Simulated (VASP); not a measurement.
# TaC with LDA: from relaxation to properties, part 2 of 2

Wanted: the relaxed cell of TaC and its properties. The start is a cell from a database of measured crystal structures.

VASP 6.6.1; LDA; plane waves and PAW (Ta_pv, C).

Still holding for the runs below: This run has no spin polarisation. Its electron count is odd, so without a moment it is a metal by construction. The k-mesh is coarse for a metal.

So far. Step 9 (Volume scan with LDA, volume scale 0.96): The run ends at a pressure of 15.96 GPa.

The database entry behind the starting cell differs from later determinations by our own check (0.1 to 0.3 % short, probably kX units), so it need not match the best structure at ambient conditions.

### 10. Volume scan with LDA, volume scale 0.98

Contents of INCAR:

```
SYSTEM = TaC
PREC = Accurate
ENCUT = 520
EDIFF = 1E-06
NELM = 100
ISMEAR = 0
SIGMA = 0.05
LREAL = .FALSE.
ALGO = Normal
GGA = CA
NBANDS = 13
LASPH = .TRUE.
LORBIT = 11
LWAVE = .FALSE.
LCHARG = .FALSE.
KPAR = 2
ISIF = 2
```

Contents of POSCAR:

```
TaC
1.0
    0.0000000000      2.1959267761      2.1959267761
    2.1959267761      0.0000000000      2.1959267761
    2.1959267761      2.1959267761      0.0000000000
Ta C
1 1
Direct
    0.0000000000      0.0000000000      0.0000000000
    0.5000000000      0.5000000000      0.5000000000
```

Contents of KPOINTS:

```
Automatic mesh
0
Gamma
8 8 8
0 0 0
```

Potentials, in the order of the species: Ta_pv and C (LDA family, release 64).

Started as:

```sh
mpirun -np 2 vasp_std
```

Wall time 5.2 s (2 MPI ranks of AMD EPYC 7R43, shared host); peak memory 0.19 GiB.

The pressure falls from 15.96 to 7.58 GPa.

The run ends at a pressure of 7.58 GPa.

### 11. Volume scan with LDA, volume scale 1

INCAR is that of step 10.

Contents of POSCAR:

```
TaC
1.0
    0.0000000000      2.2107645693      2.2107645693
    2.2107645693      0.0000000000      2.2107645693
    2.2107645693      2.2107645693      0.0000000000
Ta C
1 1
Direct
    0.0000000000      0.0000000000      0.0000000000
    0.5000000000      0.5000000000      0.5000000000
```

KPOINTS is that of step 10.

Started as:

```sh
mpirun -np 2 vasp_std
```

Run time: 5.4 s. Hardware: 2 MPI ranks; peak memory 0.19 GiB; 9.6 s of CPU time.

The pressure falls from 7.58 to 0.02 GPa.

The run ends at a pressure of 0.02 GPa.

### 12. Volume scan with LDA, volume scale 1.02

INCAR is that of step 11.

Contents of POSCAR:

```
TaC
1.0
    0.0000000000      2.2254058209      2.2254058209
    2.2254058209      0.0000000000      2.2254058209
    2.2254058209      2.2254058209      0.0000000000
Ta C
1 1
Direct
    0.0000000000      0.0000000000      0.0000000000
    0.5000000000      0.5000000000      0.5000000000
```

KPOINTS is that of step 11.

Started as:

```sh
mpirun -np 2 vasp_std
```

Wall time 5.6 s (2 MPI ranks); peak memory 0.19 GiB; 10 s of CPU time.

The pressure falls from 0.02 to -6.79 GPa.

The run ends at a pressure of -6.79 GPa.

### 13. Volume scan with LDA, volume scale 1.04

INCAR is that of step 12.

Contents of POSCAR:

```
TaC
1.0
    0.0000000000      2.2398569130      2.2398569130
    2.2398569130      0.0000000000      2.2398569130
    2.2398569130      2.2398569130      0.0000000000
Ta C
1 1
Direct
    0.0000000000      0.0000000000      0.0000000000
    0.5000000000      0.5000000000      0.5000000000
```

KPOINTS is that of step 12.

Started as:

```sh
mpirun -np 2 vasp_std
```

It took 5.4 s on 2 MPI ranks; peak memory 0.19 GiB.

The pressure falls from -6.79 to -12.92 GPa.

The run ends at a pressure of -12.92 GPa.

### 14. Volume scan with LDA, volume scale 1.06

A prediction first. A parabola through the 6 pressures of evenly scaled cells so far, P = 0.00 -359.6 t +783 t² GPa with t = ln(V/V₁) and V₁ the volume at scale 1, gives -18.30 GPa at t = +0.0583.

INCAR is that of step 13.

Contents of POSCAR:

```
TaC
1.0
    0.0000000000      2.2541239022      2.2541239022
    2.2541239022      0.0000000000      2.2541239022
    2.2541239022      2.2541239022      0.0000000000
Ta C
1 1
Direct
    0.0000000000      0.0000000000      0.0000000000
    0.5000000000      0.5000000000      0.5000000000
```

KPOINTS is that of step 13.

Started as:

```sh
mpirun -np 2 vasp_std
```

Run time: 5.6 s. Hardware: 2 MPI ranks; peak memory 0.2 GiB.

The pressure falls from -12.92 to -18.44 GPa. The parabola predicted -18.30 GPa, +0.15 GPa off.

### 15. Side by side

Times are for 2 MPI ranks of AMD EPYC 7R43, shared host. The runs compared:

```
no.  volume scale  energy above the lowest point (meV/atom)  pressure (GPa)   time  memory (GiB)
  1          0.94                                     48.91           25.27  5.2 s          0.19
  2          0.96                                     21.08           15.96  5.2 s          0.19
  3          0.98                                      5.17           7.577  5.2 s          0.19
  4             1                                         0         0.02171  5.4 s          0.19
  5          1.02                                      4.51          -6.788  5.6 s          0.19
  6          1.04                                     17.73          -12.92  5.4 s          0.19
  7          1.06                                     38.83          -18.44  5.6 s           0.2
```

### 16. Fit for LDA

This step: Birch-Murnaghan fit, LDA; plane waves and PAW (VASP 6.6.1).

Derived from the runs above.

Numbers from this step:

| Item | Value |
| --- | --- |
| pressure derivative of the bulk modulus | 4.197 |
| r.m.s. error of the fit | 1.98e-6 eV/atom |
| minimum inside the sampled range | yes |
| bulk modulus | 357.8 GPa |
| equilibrium volume of the fit | 10.81 Å³/atom |

Table of energy above the fitted minimum by volume:

```
volume (Å³/atom)  energy above the fitted minimum (eV/atom)
          10.157                                     0.0489
          10.373                                     0.0211
          10.589                                    0.00517
          10.805                                     3.6e-7
          11.021                                    0.00451
          11.237                                     0.0177
          11.453                                     0.0388
```

The fitted volume lies +0.03 % from the relaxed one.

### 17. Summary of results

| Property | Result |
| --- | --- |
| relaxed volume | 10.81 Å³/atom |
| relaxed conventional cell a, b, c | 4.422, 4.422, 4.422 Å |
| space group after relaxing, within 0.02 Å | Fm-3m (No. 225) |
| band gap | none, a metal |
| DOS at the Fermi level | 0.615 states/eV/cell |
| highest zone-centre mode | 570 cm⁻¹ |
| bulk modulus from the fit | 358 GPa |
| volume from the fit | 10.8 Å³/atom |

With LDA, TaC relaxes to 10.81 Å³/atom in space group Fm-3m (held by the symmetry of the run), comes out as a metal and has a bulk modulus of 358 GPa. Against the listed cell the volume lies -1.6 %. Band structure (LDA): Of the bands kept, 3 cross the Fermi level on this path. Zone-centre phonons (LDA): The highest mode in this list at Γ, 570.0 cm⁻¹, is mostly motion of C (94 % of the kinetic energy). Spin-orbit coupling is left out, and with elements this heavy it would split and shift bands near the Fermi level. The k-sampling is coarse for a metal, so the Fermi level, pressures and the shape of the cell carry errors. With an odd electron count and no spin the cell is a metal by construction. Modes at Γ alone can't show that the crystal is stable at other wave vectors. No search among competing phases was made, and a listed structure need not be the one stable at ambient conditions. All values are for a static lattice at zero temperature.

[Lines on the potential files, build, host, timing and source positions are cut from VASP's logs without a mark.]

[Logs are printed without paths, hosts, clocks, repeated set-up lines and the standing remarks that a program may print on its own settings, such as how far it seeks lower states.]

[Hosts, paths, dates, database ids (printed as entryN), source tags and the programs' standing remarks are cut or masked in the printed files.]

[A measured line is paired with the nearest computed mode of its activity, which favours agreement.]

[In band tables of VASP the shares of atoms and orbitals are scaled to a sum of 1 inside the atoms' spheres.]
